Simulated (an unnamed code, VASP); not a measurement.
# CaS (Oldhamite): VASP beside the unnamed code, part 2 of 2

Aim: how closely do two programs agree when they are given the same cell, functional and k mesh?

VASP 6.6.1 and the unnamed code.

So far. Step 4 (Comparison): The walks stopped with -0.01 GPa left in the unnamed code and 0.01 GPa in VASP; each walk ends within a tolerance, so the volume difference is uncertain by about these residues over the bulk modulus, most in soft cells.

## (5) VASP: relaxation of cell and atoms, PBEsol with D3(BJ)

Level of this step: PBEsol with D3(BJ); plane waves and PAW (Ca_sv, S) (VASP).

The relaxed volume is the usual yardstick between codes: its relative difference is about their pressure difference at one cell divided by the bulk modulus. The cell compared in this pair holds 43.12 Å³, against 47.34 Å³ for the pair before.

Contents of INCAR:

```
SYSTEM = CaS
PREC = Accurate
ENCUT = 450
EDIFF = 1E-06
NELM = 100
ISMEAR = 0
SIGMA = 0.03
LREAL = .FALSE.
ALGO = Normal
GGA = PS
IVDW = 12
NBANDS = 14
LORBIT = 11
LWAVE = .FALSE.
LCHARG = .FALSE.
KPAR = 4
IBRION = 2
NSW = 50
ISIF = 3
EDIFFG = -0.006
```

Contents of POSCAR:

```
CaS
1.0
    0.0000000000      2.7832936913      2.7832936913
    2.7832936913      0.0000000000      2.7832936913
    2.7832936913      2.7832936913      0.0000000000
Ca S
1 1
Direct
    0.0000000000      0.0000000000      0.0000000000
    0.5000000000      0.5000000000      0.5000000000
```

Contents of KPOINTS:

```
Automatic mesh
0
Gamma
6 6 6
0 0 0
```

The projector-augmented-wave data sets are Ca_sv and S (PBE family, release 64).

Launch:

```console
$ mpirun -np 4 vasp_std
```

Numbers of over 12 decimals in the logs are rounded to 6 here.

The log of the run:

```text
[banner, memory and clock lines left out]
running    4 mpi-ranks, on    1 nodes
[...]
|                                                                             |
|               ----> ADVICE to this user running VASP <----                  |
|                                                                             |
|     You enforced a specific xc type in the INCAR file but a different       |
|     [... a line on the potential file left out ...]
|     I HOPE YOU KNOW WHAT YOU ARE DOING!                                     |
|                                                                             |

 LDA part: xc-table for (Slater+PW92), standard interpolation
 POSCAR, INCAR and KPOINTS ok, starting setup
[...]
entering main loop
       N       E                     dE             d eps       ncg     rms          rms(c)
DAV:   1     0.106267959010E+03    0.10627E+03   -0.71723E+03   448   0.967E+02
DAV:   2    -0.645638859142E+01   -0.11272E+03   -0.10646E+03   550   0.251E+02
DAV:   3    -0.108795675113E+02   -0.44232E+01   -0.43887E+01   582   0.503E+01
DAV:   4    -0.111225648168E+02   -0.24300E+00   -0.24279E+00   664   0.955E+00
[...]
DAV:  10    -0.109001515348E+02   -0.95727E-04   -0.16726E-04   664   0.947E-02    0.170E-02
DAV:  11    -0.109001618461E+02   -0.10311E-04   -0.25887E-05   502   0.545E-02    0.866E-03
DAV:  12    -0.109001616204E+02    0.22571E-06   -0.11659E-06   432   0.830E-03
   1 F= -.11570917E+02 E0= -.11570917E+02  d E =-.115709E+02
[...]
reached required accuracy - stopping structural energy minimisation
```

Parts of OUTCAR (step 5):

```text
 Edisp (eV)   -0.67076

  Total       0.00499     0.00499     0.00499     0.00000     0.00000    -0.00000
  in kB       0.18536     0.18536     0.18536     0.00000     0.00000    -0.00000
  external pressure =        0.19 kB  Pullay stress =        0.00 kB

 POSITION                                       TOTAL-FORCE (eV/Angst)
 -----------------------------------------------------------------------------------
      0.00000      0.00000      0.00000        -0.000000     -0.000000      0.000000
      2.78329      2.78329      2.78329         0.000000      0.000000     -0.000000
 -----------------------------------------------------------------------------------
    total drift:                                0.000000      0.000000      0.000000

  FREE ENERGIE OF THE ION-ELECTRON SYSTEM (eV)
  ---------------------------------------------------
  free  energy   TOTEN  =       -11.5709170617 eV

  energy  without entropy=      -11.5709170617  energy(sigma->0) =      -11.57091706

[... 2 parts as in an earlier step ...]

[... 2 further parts left out ...]
[key lines of the parts left out:]
E-fermi :   3.3251
```

## (6) the unnamed code: relaxation of cell and atoms, PBEsol with D3(BJ)

The same cell, functional, mesh and smearing now go to the unnamed code, which takes its cutoff from its data sets.

The cell comes out of the VASP series on this material, whose earlier steps may have relaxed, scaled or displaced it; both programs get it as it stands.

Contents of input.yaml:

```yaml
crystal:
  lattice:
    - [0.0, 2.7832936913, 2.7832936913]
    - [2.7832936913, 0.0, 2.7832936913]
    - [2.7832936913, 2.7832936913, 0.0]
  atoms:
    - { symbol: Ca, position: [0.0, 0.0, 0.0] }
    - { symbol: S, position: [0.5, 0.5, 0.5] }
hamiltonian:
  xc: pbesol
  pseudopotentials: { kind: paw }
  dispersion: d3bj
kpoints:
  mp_grid: { grid: [6, 6, 6] }
scf:
  occupations: { method: gaussian, width: 0.03 }
relax:
  f_tol: 0.01
  max_steps: 60
  cell: { stress_tol: 0.05 }
output:
  forces: true
  stress: true
```

Launch:

```console
$ dft run input.yaml --threads 4 --pin off --max-ram 9216MiB --backend cpu --events-out ev --progress --plain --runs-dir out
```

The log of the run:

```text
[...]
Crystal: 2 atoms, lattice volume = 43.123 Å³
Basis set: ecut = 420 eV, 869 PW (Γ), exchange–correlation on 54×54×54 points (8 copies of the dense FFT grid, shifted against one another)
Bands: 12, of which v1, the nominal top of the filled ones, is band 8 counted from 1 (7 counted from 0)
Symmetry: 48 space group operations
[...]
k-points: 16 of 216
[...]
-0.000000      -0.000701      -0.000000
       -0.000000      -0.000000      -0.000701
  P = ⅓ Tr σ = -0.0007 GPa (-0.007 kbar)
--- Relaxed structure (3 steps of the walk, 3 accepted, 1 SCFs on fresh bases) ---
[...]
cell:  # Å, volume = 42.9898 Å³
    - [0, 2.780430, 2.780430]
    - [2.780430, 0, 2.780430]
    - [2.780430, 2.780430, 0]
  atoms:
    - { symbol: Ca, position: [0, 0, 0] }
    - { symbol: S, position: [0.500000, 0.500000, 0.500000] }
[key lines of the parts left out:]
SCF converged after 6 iterations
Free energy (F): -2683.712934 eV
Fermi energy:    7.683708 eV
```

Elapsed: 1.3 s, on 4 threads of Arm Neoverse V2, shared host; peak memory 0.29 GiB; 2.8 s of CPU time.

## (7) Comparison

What differs besides the data sets and the points named for the pairs above, as far as they apply: the unnamed code makes its cores anew for this functional, VASP keeps those of its PBE data sets. Total energies have different zeros and are not compared.

Compared:

```tsv
quantity	unnamed code	VASP	difference
volume (Å³)	42.99	43.12	-0.31 %
edge a after relaxation, in the typed setting (Å)	3.932	3.936	-0.10 %
```

The walks stopped with 0.00 GPa left in the unnamed code and 0.02 GPa in VASP; each walk ends within a tolerance, so the volume difference is uncertain by about these residues over the bulk modulus, most in soft cells.

## (8) Results

| Quantity | Value |
| --- | --- |
| difference in volume (relaxation of cell and atoms, PBE) | -0.22 % |
| difference in volume (relaxation of cell and atoms, PBEsol with D3(BJ)) | -0.31 % |

The difference in volume is -0.31 % (relaxation of cell and atoms, PBEsol with D3(BJ)), within the 1.2 % picked in this series as the mark of a large difference, as far as the stopping tolerances let one tell. Differences of this kind measure data sets and numerical settings, not the functional's error against experiment.

[Lines on the potential files, build, host, timing and source positions are cut from VASP's logs without a mark.]

[Logs are printed without paths, hosts, clocks, repeated set-up lines and the standing remarks that a program may print on its own settings, such as how far it seeks lower states.]

[Hosts, paths, dates, database ids (printed as entryN), source tags and the programs' standing remarks are cut or masked in the printed files.]
